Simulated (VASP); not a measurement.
# HgPt (P4/mmm) in VASP: further runs, part 3 of 4

VASP 6.6.1. Earlier steps stand in the parts before.

## 4. Single point, PBEsol (strain +0.030 along x and y, +0.000 along z)

File INCAR:

```
PREC = Accurate
ENCUT = 520
EDIFF = 1E-6
ISMEAR = 0
SIGMA = 0.15
LREAL = F
LASPH = T
NELM = 80
ALGO = Fast
ISIF = 2
LWAVE = F
LCHARG = F
GGA = PS
NBANDS = 18
```

File KPOINTS:

```
Automatic mesh
0
Gamma
  16 16 12
```

File POSCAR:

```
HgPt
1.0
    3.0601300000      0.0000000000      0.0000000000
    0.0000000000      3.0601300000      0.0000000000
    0.0000000000      0.0000000000      3.8250000000
Hg Pt
1 1
Direct
    0.0000000000      0.0000000000      0.0000000000
    0.5000000000      0.5000000000      0.5000000000
```

Potentials or basis: VASP PAW PBE potentials, release 64 (Hg, Pt).

Started as:

```sh
cat potpaw_PBE.64/Hg/POTCAR potpaw_PBE.64/Pt/POTCAR > POTCAR
mpirun -np 1 vasp_std > vasp.out
```

OUTCAR:

```text
PREC = Accurate
   ENCUT = 520
   EDIFF = 1E-6
   ISMEAR = 0
   LREAL = F
   LASPH = T
   NELM = 80
   ISIF = 2
   GGA = PS

 ion  position               nearest neighbor table
   1  0.000  0.000  0.000-   2 2.89   2 2.89   2 2.89   2 2.89   2 2.89   2 2.89   2 2.89   2 2.89

   2  0.500  0.500  0.500-   1 2.89   1 2.89   1 2.89   1 2.89   1 2.89   1 2.89   1 2.89   1 2.89

  LATTYP: Found a simple tetragonal cell.
 ALAT       =     3.0601300000
 C/A-ratio  =     1.2499468977

  Lattice vectors:

 A1 = (   3.0601300000,   0.0000000000,   0.0000000000)
 A2 = (   0.0000000000,   3.0601300000,   0.0000000000)
 A3 = (   0.0000000000,   0.0000000000,   3.8250000000)

Analysis of symmetry for initial positions (statically):
=====================================================================
 Subroutine PRICEL returns:
 Original cell was already a primitive cell.

 Routine SETGRP: Setting up the symmetry group for a
 simple tetragonal supercell.

 Subroutine GETGRP returns: Found 16 space group operations
 (whereof 16 operations were pure point group operations)
 out of a pool of 16 trial point group operations.

The static configuration has the point symmetry D_4h.

Analysis of symmetry for dynamics (positions and initial velocities):
=====================================================================
 Subroutine PRICEL returns:
 Original cell was already a primitive cell.

 Routine SETGRP: Setting up the symmetry group for a
 simple tetragonal supercell.

 Subroutine GETGRP returns: Found 16 space group operations
 (whereof 16 operations were pure point group operations)
 out of a pool of 16 trial point group operations.

The dynamic configuration has the point symmetry D_4h.

 Subroutine INISYM returns: Found 16 space group operations
 (whereof 16 operations are pure point group operations),
 and found     1 'primitive' translations

----------------------------------------------------------------------------------------

                                     Primitive cell

  volume of cell :      35.8188

  direct lattice vectors                    reciprocal lattice vectors
     3.060130000  0.000000000  0.000000000     0.326783503  0.000000000  0.000000000
     0.000000000  3.060130000  0.000000000     0.000000000  0.326783503  0.000000000
     0.000000000  0.000000000  3.825000000     0.000000000  0.000000000  0.261437908

  length of vectors
     3.060130000  3.060130000  3.825000000     0.326783503  0.326783503  0.261437908

  position of ions in fractional coordinates (direct lattice)
     0.000000000  0.000000000  0.000000000
     0.500000000  0.500000000  0.500000000

  ion indices of the primitive-cell ions
   primitive index   ion index
                 1           1
                 2           2

----------------------------------------------------------------------------------------

 KPOINTS: Automatic mesh

Automatic generation of k-mesh.
 Grid dimensions read from file:
 generate k-points for:   16   16   12

 Generating k-lattice:

  Cartesian coordinates                     Fractional coordinates (reciprocal lattice)
     0.020423969  0.000000000  0.000000000     0.062500000  0.000000000  0.000000000
     0.000000000  0.020423969  0.000000000     0.000000000  0.062500000  0.000000000
     0.000000000  0.000000000  0.021786492     0.000000000  0.000000000  0.083333333

  Length of vectors
     0.020423969  0.020423969  0.021786492

  Shift w.r.t. Gamma in fractional coordinates (k-lattice)
     0.000000000  0.000000000  0.000000000

 Subroutine IBZKPT returns following result:
 ===========================================

 Found    315 irreducible k-points:

 Following reciprocal coordinates:
            Coordinates               Weight
  0.000000  0.000000  0.000000      1.000000
  0.062500  0.000000  0.000000      4.000000
  0.125000  0.000000  0.000000      4.000000
  0.187500  0.000000  0.000000      4.000000
  0.250000  0.000000  0.000000      4.000000
  0.312500  0.000000  0.000000      4.000000
[... 16 lines left out ...]
  0.437500  0.125000  0.000000      8.000000
  0.500000  0.125000  0.000000      4.000000
 [... further k-points ...]
   k-points           NKPTS =    315   k-points in BZ     NKDIM =    315   number of bands    NBANDS=     18
   number of dos      NEDOS =    301   number of ions     NIONS =      2
   total plane-waves  NPLWV =  16128
   dimension x,y,z NGX =    24 NGY =   24 NGZ =   28
   dimension x,y,z NGXF=    48 NGYF=   48 NGZF=   56
   ions per type =               1   1
   NGX,Y,Z   is equivalent  to a cutoff of  13.04, 13.04, 12.17 a.u.
   NGXF,Y,Z  is equivalent  to a cutoff of  26.08, 26.08, 24.34 a.u.
 SYSTEM =  unknown system
   PREC   = accura    normal or accurate (medium, high low for compatibility)
   ISTART =      0    job   : 0-new  1-cont  2-samecut
   ICHARG =      2    charge: 1-file 2-atom 10-const
   ISPIN  =      1    spin polarized calculation?
   LNONCOLLINEAR =      F non collinear calculations
   LSORBIT =      F    spin-orbit coupling
   LASPH  =      T    aspherical Exc in radial PAW
   ENCUT  =  520.0 eV  38.22 Ry    6.18 a.u.   5.69  5.69  7.11*2*pi/ulx,y,z
   NELM   =     80;   NELMIN=  2; NELMDL= -5     # of ELM steps
   EDIFF  = 0.1E-05   stopping-criterion for ELM
   LREAL  =      F    real-space projection
   EDIFFG = 0.1E-04   stopping-criterion for IOM
   NSW    =      0    number of steps for IOM
   IBRION =     -1    ionic relax: 0-MD 1-quasi-New 2-CG
   NFREE  =      0    steps in history (QN), initial steepest desc. (CG)
   ISIF   =      2    stress and relaxation
   ISYM   =      2    0-nonsym 1-usesym 2-fastsym
   POTIM  = 0.5000    time-step for ionic-motion
   TEBEG  =    0.0;   TEEND  =   0.0 temperature during run
   PSTRESS=    0.0 pullay stress
   NELECT =      22.0000    total number of electrons
   NUPDOWN=      -1.0000    fix difference up-down
   EMIN   =  10.00;   EMAX   =-10.00  energy-range for DOS
   EFERMI =   0.00;   METHOD = LEGACY
   ISMEAR =     0;   SIGMA  =   0.15  broadening in eV -4-tet -1-fermi 0-gaus
   EFERMI_NEDOS =   21; number of points for ismear=-14 and -15
   IALGO  =     68    algorithm
   IMIX   =      4    mixing-type and parameters
     AMIX     =   0.40;   BMIX     =  1.00
     AMIX_MAG =   1.60;   BMIX_MAG =  1.00
  volume/ion in A,a.u.               =      17.91       120.86
  Fermi-wavevector in a.u.,A,eV,Ry     =   1.391592  2.629728 26.348076  1.936529
  Thomas-Fermi vector in A             =   2.515416
   LORBIT       =      0    0 simple, 1 ext, 2 COOP (PROOUT), +10 PAW based schemes
   GGA     = PS    functional components
   LHFCALC =     F    Hartree Fock is set to
   AEXX    =    0.0000 exact exchange contribution
   IVDW    =     0    specifies the selected vdW correction
   LEPSILON=     F    determine dielectric tensor
   LRPA    =     F    only Hartree local field effects (RPA)
 non-spin polarized calculation
 RMM-DIIS sequential band-by-band and
 Gauss-broadening in eV      SIGMA  =   0.15
  energy-cutoff  :      520.00
  volume of cell :       35.82
 maximum number of plane-waves:       984
 NGX is ok and might be reduce to    24
   NGX = 11   NGY = 11   NGZ = 15

 number of electron      21.9999998 magnetization

 Free energy of the ion-electron system (eV)
  ---------------------------------------------------
  ext. energy  EPLUGINS =         0.00000000
  ---------------------------------------------------
  free energy    TOTEN  =        -7.50769458 eV

  energy without entropy =       -7.50133417  energy(sigma->0) =       -7.50451438

 E-fermi :   6.5456     XC(G=0): -12.6062

 val. band max:        6.5160051035   @ k =   0.3125   0.3125   0.4167
 cond. band min:       6.5463473018   @ k =   0.4375   0.1250   0.5000
 fundamental gap:      0.0303421983
 Fermi energy:         6.5455626017

 k-point     1 :       0.0000    0.0000    0.0000
  band No.  band energies     occupation
      1      -3.5811      2.00000
      2      -1.8188      2.00000
      3      -1.6421      2.00000
      4      -0.3418      2.00000
      5      -0.3418      2.00000
      6       0.1797      2.00000
[... 10 lines left out ...]
     17      21.4216      0.00000
     18      23.3891      0.00000
[... 463 lines left out ...]
 k-point    24 :       0.5000    0.1250    0.0000
  band No.  band energies     occupation
      1      -1.1574      2.00000
      2      -1.0181      2.00000
      3      -0.8340      2.00000
      4      -0.7797      2.00000
      5      -0.2904      2.00000
      6       1.4824      2.00000
[... 10 lines left out ...]
     17      18.4295      0.00000
     18      19.7040      0.00000

 [... further k-points ...]

------------------------ aborting loop because EDIFF is reached ----------------------------------------

  FORCE on cell =-STRESS in cart. coord.  units (eV):
  Direction    XX          YY          ZZ          XY          YZ          ZX
  --------------------------------------------------------------------------------------
  -------------------------------------------------------------------------------------
  Total       -1.4556375     -1.4556375     -0.9449677      0.0000000     -0.0000000      0.0000000
  in kB      -65.1107379    -65.1107379    -42.2684509      0.0000000     -0.0000000      0.0000000
  external PRESSURE =     -57.4966422 kB  Pullay stress =       0.0000000 kB

 VOLUME and BASIS-vectors are now :
 -----------------------------------------------------------------------------
  energy-cutoff  :      520.00
  volume of cell :       35.82
      direct lattice vectors                 reciprocal lattice vectors
     3.060130000  0.000000000  0.000000000     0.326783503  0.000000000  0.000000000
     0.000000000  3.060130000  0.000000000     0.000000000  0.326783503  0.000000000
     0.000000000  0.000000000  3.825000000     0.000000000  0.000000000  0.261437908

 POSITION                                       TOTAL-FORCE (eV/Angst)
 -----------------------------------------------------------------------------------
      0.00000      0.00000      0.00000         0.000000      0.000000      0.000000
      1.53007      1.53007      1.91250         0.000000      0.000000      0.000000
 -----------------------------------------------------------------------------------
    total drift:                                0.000000      0.000000     -0.000000

  FREE ENERGIE OF THE ION-ELECTRON SYSTEM (eV)
  ---------------------------------------------------
  free  energy   TOTEN  =        -7.5076945850 eV

  energy  without entropy=       -7.5013341729  energy(sigma->0) =       -7.50451438
```

stdout:

```text
POSCAR found type information on POSCAR HgPt
 POSCAR found :  2 types and       2 ions
 scaLAPACK will be used
 -----------------------------------------------------------------------------
|                                                                             |
|                                                                             |
|     You enforced a specific xc type in the INCAR file but a different       |
|     I HOPE YOU KNOW WHAT YOU ARE DOING!                                     |
|                                                                             |
 -----------------------------------------------------------------------------

 LDA part: xc-table for (Slater+PW92), standard interpolation
 POSCAR, INCAR and KPOINTS ok, starting setup
 FFT: planning ... GRIDC
 FFT: planning ... GRID_SOFT
 FFT: planning ... GRID
 WAVECAR not read
 entering main loop
```

It took 1.8 min on 1 thread of AMD EPYC 7R13 (Zen 3), shared host; peak memory 0.29 GiB.

What came out:

```yaml
Free_energy: -7.5077 eV
Pressure: -5.7 GPa
Band_gap_on_the_k_mesh: zero (bands 11 and 12 overlap by 3.68 eV)
```

Stress tensor (GPa, compression positive):
```
-6.51  0.00  0.00
 0.00 -6.51  0.00
 0.00  0.00 -4.23
```

Caveat: the cell differs from its parent crystal (strain +0.030 along x and y, +0.000 along z); the cell stands under tension; the PAW data sets were made with another functional, which shifts forces and pressure a little; spin-orbit coupling is left out, which moves the levels of the heavy elements.

[end of part 3 of 4]

The gap in the log of VASP goes by the Fermi energy; the results here count the filled bands.